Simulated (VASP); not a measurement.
# HfRu (Pm-3m) in VASP: further runs

Runs on HfRu. Level: PBEsol. Tasks: electric field gradients.

Everything below comes from runs of VASP 6.6.1. Logs are shortened: lines on timing, memory, paths and dates and some standing lists are left out, and cuts for length are marked.

## Step 1: The cell of the first run

The structure is cubic, space group Pm-3m (No. 221). Conventional cell: a = 3.267 Å, b = 3.267 Å, c = 3.267 Å, α = 90.00°, β = 90.00°, γ = 90.00°. Within 3.7 Å of Hf (site symmetry m-3m) lie 8 Ru at 2.83 Å and 6 Hf at 3.27 Å. Within 3.7 Å of Ru (site symmetry m-3m) lie 8 Hf at 2.83 Å and 6 Ru at 3.27 Å.

## Step 2: Electric field gradients, PBEsol (17.44 Å³/atom)

INCAR reads:

```
SYSTEM = HfRu
PREC = Accurate
ENCUT = 520
EDIFF = 1E-8
ISMEAR = -1
SIGMA = 0.08
LREAL = .FALSE.
LASPH = .TRUE.
NELM = 100
ALGO = Normal
ISIF = 2
LWAVE = .FALSE.
LCHARG = .FALSE.
GGA = PS
LEFG = .TRUE.
NBANDS = 19
```

KPOINTS reads:

```
regular mesh
0
G
  11 11 11
  0 0 0
```

POSCAR reads:

```
HfRu
1.0
    3.2674390773      0.0000000000      0.0000000000
    0.0000000000      3.2674390773      0.0000000000
    0.0000000000      0.0000000000      3.2674390773
Hf Ru
1 1
Direct
    0.0000000000      0.0000000000      0.0000000000
    0.5000000000      0.5000000000      0.5000000000
```

Potentials or basis: VASP PAW PBE potentials, release 64 (Hf_pv, Ru_pv).

Launch:

```
$ cat potpaw_PBE.64/Hf_pv/POTCAR potpaw_PBE.64/Ru_pv/POTCAR > POTCAR
$ mpirun -np 1 vasp_std > vasp.out
```

OUTCAR:

```text
SYSTEM = HfRu
   PREC = Accurate
   ENCUT = 520
   EDIFF = 1E-8
   ISMEAR = -1
   LREAL = .FALSE.
   LASPH = .TRUE.
   NELM = 100
   ISIF = 2
   GGA = PS

 ion  position               nearest neighbor table
   1  0.000  0.000  0.000-   2 2.83   2 2.83   2 2.83   2 2.83   2 2.83   2 2.83   2 2.83   2 2.83

   2  0.500  0.500  0.500-   1 2.83   1 2.83   1 2.83   1 2.83   1 2.83   1 2.83   1 2.83   1 2.83

  LATTYP: Found a simple cubic cell.
 ALAT       =     3.2674390773

  Lattice vectors:

 A1 = (   3.2674390773,   0.0000000000,   0.0000000000)
 A2 = (   0.0000000000,   3.2674390773,   0.0000000000)
 A3 = (   0.0000000000,   0.0000000000,   3.2674390773)

Analysis of symmetry for initial positions (statically):
=====================================================================
 Subroutine PRICEL returns:
 Original cell was already a primitive cell.

 Routine SETGRP: Setting up the symmetry group for a
 simple cubic supercell.

 Subroutine GETGRP returns: Found 48 space group operations
 (whereof 48 operations were pure point group operations)
 out of a pool of 48 trial point group operations.

The static configuration has the point symmetry O_h .

Analysis of symmetry for dynamics (positions and initial velocities):
=====================================================================
 Subroutine PRICEL returns:
 Original cell was already a primitive cell.

 Routine SETGRP: Setting up the symmetry group for a
 simple cubic supercell.

 Subroutine GETGRP returns: Found 48 space group operations
 (whereof 48 operations were pure point group operations)
 out of a pool of 48 trial point group operations.

The dynamic configuration has the point symmetry O_h .

 Subroutine INISYM returns: Found 48 space group operations
 (whereof 48 operations are pure point group operations),
 and found     1 'primitive' translations

----------------------------------------------------------------------------------------

                                     Primitive cell

  volume of cell :      34.8837

  direct lattice vectors                    reciprocal lattice vectors
     3.267439077  0.000000000  0.000000000     0.306050083  0.000000000  0.000000000
     0.000000000  3.267439077  0.000000000     0.000000000  0.306050083  0.000000000
     0.000000000  0.000000000  3.267439077     0.000000000  0.000000000  0.306050083

  length of vectors
     3.267439077  3.267439077  3.267439077     0.306050083  0.306050083  0.306050083

  position of ions in fractional coordinates (direct lattice)
     0.000000000  0.000000000  0.000000000
     0.500000000  0.500000000  0.500000000

  ion indices of the primitive-cell ions
   primitive index   ion index
                 1           1
                 2           2

----------------------------------------------------------------------------------------

 KPOINTS: regular mesh

Automatic generation of k-mesh.
 Grid dimensions read from file:
 generate k-points for:   11   11   11

 Generating k-lattice:

  Cartesian coordinates                     Fractional coordinates (reciprocal lattice)
     0.027822735  0.000000000  0.000000000     0.090909091  0.000000000  0.000000000
     0.000000000  0.027822735  0.000000000     0.000000000  0.090909091  0.000000000
     0.000000000  0.000000000  0.027822735     0.000000000  0.000000000  0.090909091

  Length of vectors
     0.027822735  0.027822735  0.027822735

  Shift w.r.t. Gamma in fractional coordinates (k-lattice)
     0.000000000  0.000000000  0.000000000

 Subroutine IBZKPT returns following result:
 ===========================================

 Found     56 irreducible k-points:

 Following reciprocal coordinates:
            Coordinates               Weight
  0.000000  0.000000  0.000000      1.000000
  0.090909  0.000000  0.000000      6.000000
  0.181818  0.000000  0.000000      6.000000
  0.272727  0.000000  0.000000      6.000000
  0.363636  0.000000  0.000000      6.000000
  0.454545  0.000000  0.000000      6.000000
[... 16 lines left out ...]
  0.181818  0.090909  0.090909     24.000000
  0.272727  0.090909  0.090909     24.000000
 [... further k-points ...]
   k-points           NKPTS =     56   k-points in BZ     NKDIM =     56   number of bands    NBANDS=     19
   number of dos      NEDOS =    301   number of ions     NIONS =      2
   total plane-waves  NPLWV =  13824
   dimension x,y,z NGX =    24 NGY =   24 NGZ =   24
   dimension x,y,z NGXF=    48 NGYF=   48 NGZF=   48
   ions per type =               1   1
   NGX,Y,Z   is equivalent  to a cutoff of  12.21, 12.21, 12.21 a.u.
   NGXF,Y,Z  is equivalent  to a cutoff of  24.42, 24.42, 24.42 a.u.
 SYSTEM =  HfRu
   PREC   = accura    normal or accurate (medium, high low for compatibility)
   ISTART =      0    job   : 0-new  1-cont  2-samecut
   ICHARG =      2    charge: 1-file 2-atom 10-const
   ISPIN  =      1    spin polarized calculation?
   LNONCOLLINEAR =      F non collinear calculations
   LSORBIT =      F    spin-orbit coupling
   LASPH  =      T    aspherical Exc in radial PAW
   ENCUT  =  520.0 eV  38.22 Ry    6.18 a.u.   6.08  6.08  6.08*2*pi/ulx,y,z
   NELM   =    100;   NELMIN=  2; NELMDL= -5     # of ELM steps
   EDIFF  = 0.1E-07   stopping-criterion for ELM
   LREAL  =      F    real-space projection
   EDIFFG = 0.1E-06   stopping-criterion for IOM
   NSW    =      0    number of steps for IOM
   IBRION =     -1    ionic relax: 0-MD 1-quasi-New 2-CG
   NFREE  =      0    steps in history (QN), initial steepest desc. (CG)
   ISIF   =      2    stress and relaxation
   ISYM   =      2    0-nonsym 1-usesym 2-fastsym
   POTIM  = 0.5000    time-step for ionic-motion
   TEBEG  =    0.0;   TEEND  =   0.0 temperature during run
   PSTRESS=    0.0 pullay stress
   NELECT =      24.0000    total number of electrons
   NUPDOWN=      -1.0000    fix difference up-down
   EMIN   =  10.00;   EMAX   =-10.00  energy-range for DOS
   EFERMI =   0.00;   METHOD = LEGACY
   ISMEAR =    -1;   SIGMA  =   0.08  broadening in eV -4-tet -1-fermi 0-gaus
   EFERMI_NEDOS =   21; number of points for ismear=-14 and -15
   IALGO  =     38    algorithm
   IMIX   =      4    mixing-type and parameters
     AMIX     =   0.40;   BMIX     =  1.00
     AMIX_MAG =   1.60;   BMIX_MAG =  1.00
  volume/ion in A,a.u.               =      17.44       117.70
  Fermi-wavevector in a.u.,A,eV,Ry     =   1.445233  2.731094 28.418451  2.088697
  Thomas-Fermi vector in A             =   2.563438
   LORBIT       =      0    0 simple, 1 ext, 2 COOP (PROOUT), +10 PAW based schemes
   GGA     = PS    functional components
   LHFCALC =     F    Hartree Fock is set to
   AEXX    =    0.0000 exact exchange contribution
   IVDW    =     0    specifies the selected vdW correction
   LEPSILON=     F    determine dielectric tensor
   LRPA    =     F    only Hartree local field effects (RPA)
 non-spin polarized calculation
  energy-cutoff  :      520.00
  volume of cell :       34.88
 maximum number of plane-waves:       954
   NGX = 13   NGY = 13   NGZ = 13

 number of electron      24.0000009 magnetization

 Free energy of the ion-electron system (eV)
  ---------------------------------------------------
  ext. energy  EPLUGINS =         0.00000000
  ---------------------------------------------------
  free energy    TOTEN  =       -22.18162414 eV

  energy without entropy =      -22.17235648  energy(sigma->0) =      -22.17699031

 E-fermi :   7.9739     XC(G=0): -12.6823

 val. band max:        7.8670404447   @ k =   0.4545   0.3636   0.0000
 cond. band min:       8.0294616451   @ k =   0.4545   0.0909   0.0909
 fundamental gap:      0.1624212004
 Fermi energy:         7.9738775466

 k-point     1 :       0.0000    0.0000    0.0000
  band No.  band energies     occupation
      1     -34.4851      2.00000
      2     -34.4851      2.00000
      3     -34.4851      2.00000
      4     -22.4955      2.00000
      5     -22.4955      2.00000
      6     -22.4955      2.00000
[... 11 lines left out ...]
     18      16.2091      0.00000
     19      16.2091      0.00000

 k-point     2 :       0.0909    0.0000    0.0000
  band No.  band energies     occupation
      1     -34.4907      2.00000
      2     -34.4843      2.00000
      3     -34.4843      2.00000
      4     -22.5246      2.00000
      5     -22.4947      2.00000
      6     -22.4947      2.00000
[... 476 lines left out ...]
 k-point    24 :       0.2727    0.0909    0.0909
  band No.  band energies     occupation
      1     -34.5253      2.00000
      2     -34.4848      2.00000
      3     -34.4846      2.00000
      4     -22.6945      2.00000
      5     -22.5138      2.00000
      6     -22.5133      2.00000
[... 11 lines left out ...]
     18      14.7572      0.00000
     19      19.0420      0.00000

 [... further k-points ...]
[... 5 lines left out ...]
  --------------------------------------------------------------------------------------
  -------------------------------------------------------------------------------------
  Total       -2.4493077     -2.4493077     -2.4493077      0.0000000      0.0000000      0.0000000
  in kB     -112.4945362   -112.4945362   -112.4945362      0.0000000      0.0000000      0.0000000
  external PRESSURE =    -112.4945362 kB  Pullay stress =       0.0000000 kB

 VOLUME and BASIS-vectors are now :
 -----------------------------------------------------------------------------
  energy-cutoff  :      520.00
  volume of cell :       34.88
      direct lattice vectors                 reciprocal lattice vectors
     3.267439077  0.000000000  0.000000000     0.306050083  0.000000000  0.000000000
     0.000000000  3.267439077  0.000000000     0.000000000  0.306050083  0.000000000
     0.000000000  0.000000000  3.267439077     0.000000000  0.000000000  0.306050083

 POSITION                                       TOTAL-FORCE (eV/Angst)
 -----------------------------------------------------------------------------------
      0.00000      0.00000      0.00000         0.000000      0.000000      0.000000
      1.63372      1.63372      1.63372         0.000000      0.000000      0.000000
 -----------------------------------------------------------------------------------
    total drift:                                0.000000      0.000000     -0.000000

  FREE ENERGIE OF THE ION-ELECTRON SYSTEM (eV)
  ---------------------------------------------------
  free  energy   TOTEN  =       -22.1816241370 eV

  energy  without entropy=      -22.1723564796  energy(sigma->0) =      -22.17699031

 Electric field gradients (V/A^2)
---------------------------------------------------------------------
 ion       V_xx      V_yy      V_zz      V_xy      V_xz      V_yz
---------------------------------------------------------------------
   1       0.000    -0.000     0.000    -0.000     0.000    -0.000
   2      -0.000     0.000     0.000     0.000    -0.000     0.000
---------------------------------------------------------------------

 Electric field gradients after diagonalization (V/A^2)
 (convention: |V_zz| > |V_xx| > |V_yy|)
----------------------------------------------------------------------
 ion       V_xx      V_yy      V_zz     asymmetry (V_yy - V_xx)/ V_zz
----------------------------------------------------------------------
   1       0.000     0.000    -0.000       0.071
   2       0.000    -0.000     0.000      -0.028
----------------------------------------------------------------------

           NMR quadrupolar parameters

 Cq : quadrupolar parameter    Cq=e*Q*V_zz/h
 eta: asymmetry parameters     (V_yy - V_xx)/ V_zz
 Q  : nuclear electric quadrupole moment in mb (millibarn)
----------------------------------------------------------------------
 ion       Cq(MHz)       eta       Q (mb)
----------------------------------------------------------------------
   1      -0.000       0.071       1.000
   2       0.000      -0.028       1.000
----------------------------------------------------------------------
```

Wall time 24 s (1 thread of Intel Xeon 8259CL, shared host); peak memory 0.17 GiB.

What came out:

- Free energy: -22.1816 eV
- Pressure: -11.2 GPa
- Band gap on the k mesh: zero (bands 12 and 13 overlap by 1.09 eV)
- Largest electric field gradient by atom: under 0.05 V/Å² on every atom

Levels at points of the mesh, in eV from the Fermi level:
```
           k point  band 9  band 10  band 11  band 12  band 13  band 14  band 15  band 16
(0.00, 0.00, 0.00)   -4.65    -1.49    -1.49    -1.49     2.09     2.09     5.53     5.53
```

Caveat: the cell stands under tension; the PAW data sets were made with another functional, which shifts forces and pressure a little; spin-orbit coupling is left out, which moves the levels of the heavy elements.

[end of part 1 of 2]

The gap in the log of VASP goes by the Fermi energy; the results here count the filled bands.